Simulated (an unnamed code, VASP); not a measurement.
**SnS2: VASP beside the unnamed code**

Wanted: the spread between two codes on one cell, functional and k mesh. The cell is taken from a series of VASP runs on this material, whose earlier steps may have relaxed, scaled or displaced it; both programs get it as it stands.

Method: plane waves, with VASP 6.6.1 beside it; relaxation of cell and atoms at PBEsol, in the unnamed code.

### 1. Starting point

Symmetry: P-3m1, No. 164, trigonal system. Conventional cell: a = 3.650 Å, b = 3.650 Å, c = 6.052 Å, α = 90.00°, β = 90.00°, γ = 120.00°. Nearest to Sn lie 6 S at 2.57 Å. Nearest to S lie 3 Sn at 2.57 Å. Farther neighbours and most contacts between anions are not listed.

### 2. The unnamed code: relaxation of cell and atoms, PBEsol

The unnamed code runs on its default PAW (the set named soft_2) files.

The relaxed volume is the usual yardstick between codes: its relative difference is about their pressure difference at one cell divided by the bulk modulus.

The input, input.yaml:

```yaml
crystal:
  lattice:
    - [3.6499526758, 0.0, 0.0]
    - [-1.8249763379, 3.1609517398, 0.0]
    - [0.0, 0.0, 6.0524218193]
  atoms:
    - { symbol: Sn, position: [0.0, 0.0, 0.0] }
    - { symbol: S, position: [0.6666666667, 0.3333333333, 0.7563876436] }
    - { symbol: S, position: [0.3333333333, 0.6666666667, 0.2436123564] }
hamiltonian:
  xc: pbesol
  pseudopotentials: { kind: paw }
kpoints:
  mp_grid: { grid: [10, 10, 6] }
scf:
  occupations: { method: gaussian, width: 0.03 }
relax:
  f_tol: 0.01
  max_steps: 60
  cell: { stress_tol: 0.05 }
output:
  forces: true
  stress: true
```

Run with:

```console
$ dft run input.yaml --threads 4 --pin off --max-ram 9216MiB --backend cpu --events-out ev --progress --plain --runs-dir out
```

Numbers of over 12 decimals in the logs are rounded to 6 here.

The log of the run:

```text
Engine: dft, aarch64-unknown-linux-gnu
Pseudopotentials: kind: paw
Pseudopotential: Sn, paw, valence charge 14, recommended cutoff 420 eV (normal), Sn.paw
Pseudopotential: S, paw, valence charge 6, recommended cutoff 420 eV (normal), S.paw
Functional definition: PBEsol
  exchange = pbesol_x
  correlation = pbesol_c
Crystal: 3 atoms, lattice volume = 69.829 Å³
Basis set: ecut = 420 eV, 1341 PW (Γ), exchange–correlation on 50×50×90 points (8 copies of the dense FFT grid, shifted against one another)
Bands: 17, of which v1, the nominal top of the filled ones, is band 13 counted from 1 (12 counted from 0)
Symmetry: 12 space group operations
Space group: P-3m1 (ITA 164), of the structure as read, at distance tolerance 4.1e-5 Å
k-points: 72 of 600
Non-local potential: Sn, projectors of the file, l = 0: 2, l = 1: 2, l = 2: 2, l = 3: 2
Non-local potential: S, projectors of the file, l = 0: 2, l = 1: 2, l = 2: 2
PAW form: soft (Blöchl's): semilocal exchange-correlation on the pseudo side does not see the compensation charge
PAW frozen core: Sn, regenerated for the run's functional, and the local potential with it (the file was generated under x = pbe(κ = 0.804, μ = 0.219515), c = pbe(β = 0.066725))
PAW frozen core: S, regenerated for the run's functional, and the local potential with it (the file was generated under x = pbe(κ = 0.804, μ = 0.219515), c = pbe(β = 0.066725))
PAW one-centre angular grid: Sn, 590 points (default); XC on 64 Gauss nodes
PAW one-centre angular grid: S, 110 points (default); XC on 64 Gauss nodes
Initial density: superposition of atomic densities (neutral atoms: chi_scale 0, normalization atom), corrected by the library's trained network
Initial wavefunctions: pseudopotential atomic-orbital guess
Functional: x = pbesol(κ = 0.804, μ = 0.123457), c = pbesol(β = 0.046)
SCF iter   1: F=—  HF=-7720.841173 eV  |F-HF|=—  |Δ(HF+E_count)|=         —  Δρ=4.73e-3  dr2=2.47e-2  ethr=1.77e-3  ⟨swp⟩=6.4  Hψ=7294  notcnv=0
preconditioner: auto → Resta (q_TF=auto, 2.314 Å⁻¹)  ε∞=3.0  [insulator: Δε(μ)=1.388 eV  Ē_g=15.959 eV  σ=0.030 eV  W_gap=1.00  n_scr=22 (ndim 8)  ℏωp=22.7 eV  f_vac=0.030  D(μ)=0.00/eV (n_scr^D=0)  ε∞_Penn≈3.0]
SCF iter   2: F=—  HF=-7720.833435 eV  |F-HF|=—  |Δ(HF+E_count)|=   7.74e-3  Δρ=1.76e-3  dr2=2.42e-3  ethr=9.50e-5  ⟨swp⟩=2.8  Hψ=2466  notcnv=0
SCF iter   3: F=—  HF=-7720.832902 eV  |F-HF|=—  |Δ(HF+E_count)|=   5.33e-4  Δρ=4.78e-4  dr2=1.41e-4  ethr=9.31e-6  ⟨swp⟩=2.1  Hψ=2236  notcnv=0
SCF iter   4: F=—  HF=-7720.832933 eV  |F-HF|=—  |Δ(HF+E_count)|=   3.09e-5  Δρ=1.83e-4  dr2=2.31e-5  ethr=5.41e-7  ⟨swp⟩=2.1  Hψ=2035  notcnv=0
SCF iter   5: F=—  HF=-7720.832968 eV  |F-HF|=—  |Δ(HF+E_count)|=   3.53e-5  Δρ=2.74e-5  dr2=5.38e-7  ethr=8.89e-8  ⟨swp⟩=2.1  Hψ=1600  notcnv=0
SCF iter   6: F=-7720.832969 eV  HF=-7720.832969 eV  |F-HF|=6.90e-8  |Δ(HF+E_count)|=   1.06e-6  Δρ=5.71e-6  dr2=2.66e-8  ethr=3.85e-10  ⟨swp⟩=5.0  Hψ=4721  notcnv=0
SCF 1 converged in 6 iterations: F = -7720.832969 eV  dr2 = 2.66e-8
  greatest PAW one-centre occupation: 0.994 electrons in one spin orbital (limit 2), on the Sn atom at site 0 (counted from 0), in its partial waves of l = 2
relax step   1: F+E_penalty+E_count = -7720.83296902 eV  Δ(F+E_penalty+E_count) = +0.000e0 eV  max|allowed force component| = 2.301e-3 eV/Å  Δτ_max = 0.0000 Å  P = +0.043 GPa  Ω = 69.829 Å³  (6 SCF iters, dr2 threshold 1.00e-7 eV, accepted)
[...]
relax step   2: F+E_penalty+E_count = -7720.83290662 eV  Δ(F+E_penalty+E_count) = +6.240e-5 eV  max|allowed force component| = 1.235e-2 eV/Å  Δτ_max = 0.0037 Å  P = +0.000 GPa  Ω = 70.017 Å³  energy of the carried Pulay correction = -4.965e-5 eV  (5 SCF iters, dr2 threshold 7.28e-9 eV, rejected (line search))
[...]
relax step   3: F+E_penalty+E_count = -7720.83296488 eV  Δ(F+E_penalty+E_count) = +4.147e-6 eV  max|allowed force component| = 1.953e-3 eV/Å  Δτ_max = 0.0011 Å  P = +0.006 GPa  Ω = 69.906 Å³  energy of the carried Pulay correction = -2.028e-5 eV  (7 SCF iters, accepted)
[...]
relax step   4: F+E_penalty+E_count = -7720.83298257 eV  Δ(F+E_penalty+E_count) = -1.769e-5 eV  max|allowed force component| = 1.966e-3 eV/Å  Δτ_max = 0.0000 Å  P = +0.006 GPa  Ω = 69.906 Å³  stress off target by 1.45e-2 GPa  SCF on the basis re-selected at this cell (its energy is not comparable with the rows above)  (4 SCF iters)
basis re-selected at this cell: Δ(F+E_penalty+E_count) = -1.769e-5 eV, ΔP = +0.000 GPa vs the last step (what re-selecting the basis moved, of the pressure what is left beyond the Pulay correction that the steps carried, after the strain that the cell walked since its last selection, with what the two solves' SCF thresholds leave and, on support functions, any second-order correction that the steps lacked; it is no m [...]
SCF converged after 4 iterations
Free energy (F): -7720.832983 eV
Harris-Foulkes:  -7720.832983 eV  (|F-HF|=1.82e-12)
Internal energy: -7720.832983 eV  (E = F + TS)
E sigma→0 (E₀):  -7720.832983 eV
Fermi energy:    6.673647 eV
--- Per-component energies (eV) ---
  E_band       = -130.077765
  E_kinetic    = 400.452897
  E_local      = -1675.790734  (includes V_loc(G=0)·N_el)
  E_nonlocal   = 29.116566
  E_hartree    = 879.814770
  E_xc         = -569.340324
  E_vxc        = -269.355141  (∫ρ·V_xc dr)
  E_paw        = -5239.549305  (= ΣΔE_a)
  E_vpaw       = -374.130920  (= ΣTr[D̂ρ^β])
  E_aug_tail   = 0.000003  (compensation charges beyond the density's cutoff)
  E_ewald      = -1545.945594
  E_core_change = 0.408738  (= ΣΔE_core)
  E_smearing   = -0.000000  (= −TS)
  E_closure    = -0.000000  (closes the sum)
  Σ components = -7720.832983   (vs F -7720.832983, Δ=0.00e0)
--- Forces (eV/Å), atoms counted from 1 ---
  atom   1  Sn     0.00000000     0.00000000     0.00000000
  atom   2  S     -0.00000000     0.00000000     0.00196608
  atom   3  S     -0.00000000    -0.00000000    -0.00196608
  max |Σ_I F_I| component: 5.55e-17 eV/Å
--- Stress (GPa, compression-positive) ---
        0.002302       0.000000       0.000000
        0.000000       0.002302      -0.000000
        0.000000      -0.000000       0.014475
  P = ⅓ Tr σ = 0.0064 GPa (0.064 kbar)
--- Relaxed structure (3 steps of the walk, 2 accepted, 1 SCFs on fresh bases) ---
  F+E_penalty+E_count = -7720.83298257 eV   max|allowed force component| = 1.966e-3 eV/Å   (the final SCF, on the basis selected at the relaxed cell)
  cell:  # Å, volume = 69.9056 Å³
    - [3.651141, 0, 1.046818137105336e-19]
    - [-1.825571, 3.161981, 0]
    - [1.7358539950166674e-19, 0, 6.055142]
  atoms:
    - { symbol: Sn, position: [0, 0, 0] }
    - { symbol: S, position: [0.666667, 0.333333, 0.756567] }
    - { symbol: S, position: [0.333333, 0.666667, 0.243433] }
```

Elapsed: 6.7 min, on 4 threads of Arm Neoverse N1, shared host; peak memory 0.39 GiB; 31 s of CPU time.

### 3. VASP: relaxation of cell and atoms, PBEsol

The same cell, functional, mesh and smearing now go to VASP, with its own data sets and cutoff.

Lines of VASP's logs that name or quote its potential files are left out.

The input, INCAR:

```
SYSTEM = SnS2
PREC = Accurate
ENCUT = 450
EDIFF = 1E-07
NELM = 100
ISMEAR = 0
SIGMA = 0.03
LREAL = .FALSE.
ALGO = Normal
GGA = PS
NBANDS = 19
LORBIT = 11
LWAVE = .FALSE.
LCHARG = .FALSE.
KPAR = 4
IBRION = 2
NSW = 50
ISIF = 3
EDIFFG = -0.002
```

The input, POSCAR:

```
SnS2
1.0
    3.6499526758      0.0000000000      0.0000000000
   -1.8249763379      3.1609517398      0.0000000000
    0.0000000000      0.0000000000      6.0524218193
Sn S
1 2
Direct
    0.0000000000      0.0000000000      0.0000000000
    0.6666666667      0.3333333333      0.7563876436
    0.3333333333      0.6666666667      0.2436123564
```

The input, KPOINTS:

```
Automatic mesh
0
Gamma
10 10 6
0 0 0
```

Potentials, in the order of the species: Sn_d and S (PBE family, release 64).

Run with:

```console
$ mpirun -np 4 vasp_std
```

The log of the run:

```text
[banner, memory and clock lines left out]
running    4 mpi-ranks, on    1 nodes
 distrk:  each k-point on    1 cores,    4 groups
 distr:  one band on    1 cores,    1 groups

 POSCAR found type information on POSCAR SnS
 POSCAR found :  2 types and       3 ions
|                                                                             |
|               ----> ADVICE to this user running VASP <----                  |
|                                                                             |
|     You enforced a specific xc type in the INCAR file but a different       |
|     [... a line on the potential file left out ...]
|     I HOPE YOU KNOW WHAT YOU ARE DOING!                                     |
|                                                                             |

 LDA part: xc-table for (Slater+PW92), standard interpolation
 POSCAR, INCAR and KPOINTS ok, starting setup
 FFT: planning ... GRIDC
 FFT: planning ... GRID_SOFT
 FFT: planning ... GRID
 WAVECAR not read
 entering main loop
       N       E                     dE             d eps       ncg     rms          rms(c)
DAV:   1     0.194560664098E+03    0.19456E+03   -0.11599E+04  2820   0.147E+03
DAV:   2     0.775328228714E+01   -0.18681E+03   -0.18006E+03  2959   0.376E+02
DAV:   3    -0.139444776810E+02   -0.21698E+02   -0.21297E+02  3353   0.116E+02
DAV:   4    -0.147078575587E+02   -0.76338E+00   -0.76176E+00  3415   0.230E+01
DAV:   5    -0.147298075300E+02   -0.21950E-01   -0.21946E-01  3989   0.384E+00    0.850E+00
DAV:   6    -0.143067948017E+02    0.42301E+00   -0.84676E-01  4161   0.109E+01    0.589E+00
DAV:   7    -0.142721985571E+02    0.34596E-01   -0.26617E-01  3629   0.368E+00    0.153E+00
DAV:   8    -0.142689566747E+02    0.32419E-02   -0.26842E-02  3708   0.167E+00    0.602E-01
DAV:   9    -0.142689390983E+02    0.17576E-04   -0.21335E-03  3142   0.356E-01    0.143E-01
DAV:  10    -0.142689431428E+02   -0.40445E-05   -0.28214E-04  3650   0.112E-01    0.622E-02
DAV:  11    -0.142689670967E+02   -0.23954E-04   -0.39648E-05  3042   0.383E-02    0.144E-02
DAV:  12    -0.142689686181E+02   -0.15214E-05   -0.22802E-06  3566   0.111E-02    0.127E-02
DAV:  13    -0.142689697817E+02   -0.11636E-05   -0.19043E-06  3048   0.901E-03    0.288E-03
DAV:  14    -0.142689697788E+02    0.29327E-08   -0.81362E-08  2730   0.192E-03
   1 F= -.14268970E+02 E0= -.14268970E+02  d E =-.142690E+02
 curvature:   0.00 expect dE= 0.000E+00 dE for cont linesearch  0.000E+00
 trial: gam= 0.00000 g(F)=  0.328E-06 g(S)=  0.127E-05 ort = 0.000E+00 (trialstep = 0.100E+01)
 search vector abs. value=  0.160E-05
 bond charge predicted
       N       E                     dE             d eps       ncg     rms          rms(c)
DAV:   1    -0.142689777395E+02   -0.79577E-05   -0.20407E-04  3576   0.209E-01    0.172E-02
DAV:   2    -0.142689712150E+02    0.65244E-05   -0.16077E-05  3660   0.599E-02    0.782E-03
DAV:   3    -0.142689694270E+02    0.17880E-05   -0.50832E-06  3693   0.339E-02    0.188E-03
DAV:   4    -0.142689696182E+02   -0.19116E-06   -0.37251E-07  2514   0.518E-03    0.103E-03
DAV:   5    -0.142689698058E+02   -0.18764E-06   -0.26987E-08  1557   0.204E-03    0.193E-04
DAV:   6    -0.142689698241E+02   -0.18277E-07   -0.10514E-08  1461   0.114E-03
   2 F= -.14268970E+02 E0= -.14268970E+02  d E =-.453365E-07
 trial-energy change:   -0.000000  1 .order   -0.000000   -0.000002    0.000001
 step:   0.5335(harm=  0.5335)  dis= 0.00005  next Energy=   -14.268970 (dE=-0.426E-06)
 bond charge predicted
       N       E                     dE             d eps       ncg     rms          rms(c)
DAV:   1    -0.142689720767E+02   -0.22709E-05   -0.44720E-05  3537   0.980E-02    0.816E-03
DAV:   2    -0.142689708425E+02    0.12342E-05   -0.35408E-06  3619   0.281E-02    0.373E-03
DAV:   3    -0.142689703725E+02    0.47001E-06   -0.11313E-06  3615   0.159E-02    0.877E-04
DAV:   4    -0.142689702539E+02    0.11864E-06   -0.71310E-08  1479   0.244E-03    0.480E-04
DAV:   5    -0.142689701447E+02    0.10916E-06   -0.13867E-08  1404   0.114E-03    0.968E-05
DAV:   6    -0.142689701415E+02    0.31700E-08   -0.51348E-09  1401   0.985E-04
   3 F= -.14268970E+02 E0= -.14268970E+02  d E =-.362765E-06
 curvature:  -0.27 expect dE=-0.747E-07 dE for cont linesearch -0.642E-08
 trial: gam= 0.00000 g(F)=  0.306E-09 g(S)=  0.280E-06 ort =-0.196E-06 (trialstep = 0.907E+00)
 search vector abs. value=  0.280E-06
 reached required accuracy - stopping structural energy minimisation
```

From OUTCAR (step 3):

```text
ion  position               nearest neighbor table
   1  0.000  0.000  0.000-   2 2.57   3 2.57   3 2.57   2 2.57   2 2.57   3 2.57
   2  0.667  0.333  0.756-   1 2.57   1 2.57   1 2.57
   3  0.333  0.667  0.244-   1 2.57   1 2.57   1 2.57

  LATTYP: Found a hexagonal cell.
 ALAT       =     3.6499526758
 C/A-ratio  =     1.6582192584

 Subroutine GETGRP returns: Found 12 space group operations
 (whereof 12 operations were pure point group operations)

The static configuration has the point symmetry D_3d.

 Found     72 irreducible k-points:

   k-points           NKPTS =     72   k-points in BZ     NKDIM =     72   number of bands    NBANDS=     19

   dimension x,y,z NGX =    28 NGY =   28 NGZ =   42
   dimension x,y,z NGXF=    56 NGYF=   56 NGZF=   84

   ENCUT  =  450.0 eV  33.07 Ry    5.75 a.u.   6.31  6.31 10.47*2*pi/ulx,y,z

   NELECT =      26.0000    total number of electrons

 k-points in reciprocal lattice and weights: Automatic mesh
   0.00000000  0.00000000  0.00000000       0.002
   0.10000000 -0.00000000  0.00000000       0.010
   0.20000000 -0.00000000  0.00000000       0.010
   0.30000000 -0.00000000  0.00000000       0.010
   0.40000000  0.00000000  0.00000000       0.010
   0.50000000 -0.00000000  0.00000000       0.005
   0.10000000  0.10000000  0.00000000       0.010
   0.20000000  0.10000000  0.00000000       0.020
   0.30000000  0.10000000  0.00000000       0.020
[...]
0.40000000  0.20000000  0.50000000       0.010
   0.30000000  0.30000000  0.50000000       0.010

 average (electrostatic) potential at core
       1-101.8927       2 -86.1618       3 -86.1618

 E-fermi :   4.4061

 k-point     1 :       0.0000    0.0000    0.0000
  band No.  band energies     occupation
    ...
      9       3.6723      2.00000
     10       3.6723      2.00000
     11       3.9856      2.00000
     12       3.9856      2.00000
     13       4.1562      2.00000
     14       6.1699      0.00000
     15       7.8556      0.00000
     16       9.6457      0.00000
     17       9.6457      0.00000
     18      12.9375      0.00000
    ...

 k-point     2 :       0.1000   -0.0000    0.0000
  band No.  band energies     occupation
    ...
      9       2.7410      2.00000
     10       3.3037      2.00000
     11       3.5489      2.00000
     12       4.1377      2.00000
     13       4.1635      2.00000
     14       6.7678      0.00000
     15       8.4016      0.00000
     16       9.3865      0.00000
     17       9.8657      0.00000
     18      12.8594      0.00000
    ...

 k-point     3 :       0.2000   -0.0000    0.0000
  band No.  band energies     occupation
    ...
      9       1.3944      2.00000
     10       2.5975      2.00000
     11       2.7419      2.00000
     12       4.1116      2.00000
     13       4.1779      2.00000
     14       7.0711      0.00000
     15       8.7415      0.00000
     16      10.0605      0.00000
     17      10.2939      0.00000
     18      11.7904      0.00000
    ...

  Total        0.0029389      0.0029389     -0.0003446      0.0000000      0.0000000      0.0000000
  in kB        0.0674384      0.0674384     -0.0079080      0.0000000      0.0000000      0.0000000
  external PRESSURE =       0.0423230 kB  Pullay stress =       0.0000000 kB

  energy-cutoff  :      450.00
  volume of cell :       69.82
      direct lattice vectors                 reciprocal lattice vectors
     3.649876011  0.000000000  0.000000000     0.273981910  0.158183529 -0.000000000
    -1.824938005  3.160885346  0.000000000     0.000000000  0.316367059 -0.000000000
    -0.000000000  0.000000000  6.051996924     0.000000000  0.000000000  0.165234717

 POSITION                                       TOTAL-FORCE (eV/Angst)
 -----------------------------------------------------------------------------------
      0.00000      0.00000      0.00000        -0.000000     -0.000000      0.000000
      1.82494      1.05363      4.57770         0.000000     -0.000000     -0.000056
     -0.00000      2.10726      1.47429        -0.000000      0.000000      0.000056
 -----------------------------------------------------------------------------------
    total drift:                               -0.000000     -0.000000      0.000000

  FREE ENERGIE OF THE ION-ELECTRON SYSTEM (eV)
  ---------------------------------------------------
  free  energy   TOTEN  =       -14.2689701415 eV

  energy  without entropy=      -14.2689701415  energy(sigma->0) =      -14.26897014

 reached required accuracy - stopping structural energy minimisation

 total charge
# of ion       s       p       d       tot
------------------------------------------
    1        1.021   1.057  10.148  12.226
    2        1.360   2.314   0.000   3.674
    3        1.360   2.314   0.000   3.674
--------------------------------------------------
tot          3.742   5.684  10.148  19.574

[... 3 further parts left out ...]
```

CONTCAR:

```
SnS2
   1.00000000000000
     3.6498760108055563    0.0000000000000000    0.0000000000000000
    -1.8249380054027782    3.1608853459672348    0.0000000000000000
    -0.0000000000000000    0.0000000000000000    6.0519969236931823
  Sn              S
     1     2
Direct
     0.0000000000000000    0.0000000000000000    0.0000000000000000
     0.6666666667000030    0.3333333332999970    0.7563954841978646
     0.3333333332999970    0.6666666667000030    0.2436045158021353
```

The run keeps the 12 symmetry operations of its start, so it cannot find a distortion of lower symmetry.

### 4. Differences

Known differences besides the potentials themselves: both relaxations stop at a tolerance, which leaves soft axes loose, and VASP keeps its plane-wave basis; the cutoff is 420 eV in the unnamed code and 450 eV in VASP; the unnamed code makes its cores anew for this functional, VASP keeps those of its PBE data sets; VASP leaves aspherical gradient terms in its spheres out (LASPH is not set), the unnamed code keeps them; the unnamed code adds a Pulay correction to the stress that steers its cell, VASP none. Total energies have different zeros and are not compared.

The two programs side by side:

```tsv
quantity	unnamed code	VASP	difference
volume (Å³)	69.91	69.82	+0.12 %
edge a after relaxation, in the typed setting (Å)	3.651	3.650	+0.03 %
edge c after relaxation, in the typed setting (Å)	6.055	6.052	+0.05 %
```

The walks stopped with 0.01 GPa left in the unnamed code and 0.00 GPa in VASP; each walk ends within a tolerance, so the volume difference is uncertain by about these residues over the bulk modulus, most in soft cells.

### 5. Results

| Property | Result |
| --- | --- |
| difference in volume (relaxation of cell and atoms, PBEsol) | 0.12 % |

In words: The difference in volume is 0.12 % (relaxation of cell and atoms, PBEsol), within the 1.2 % picked in this series as the mark of a large difference, as far as the stopping tolerances let one tell. How closely two codes agree says nothing of how well the functional describes the real material.

[Lines on the potential files, build, host, timing and source positions are cut from VASP's logs without a mark.]

[Logs are printed without paths, hosts, clocks, repeated set-up lines and the standing remarks that a program may print on its own settings, such as how far it seeks lower states.]

[Hosts, paths, dates, database ids (printed as entryN), source tags and the programs' standing remarks are cut or masked in the printed files.]
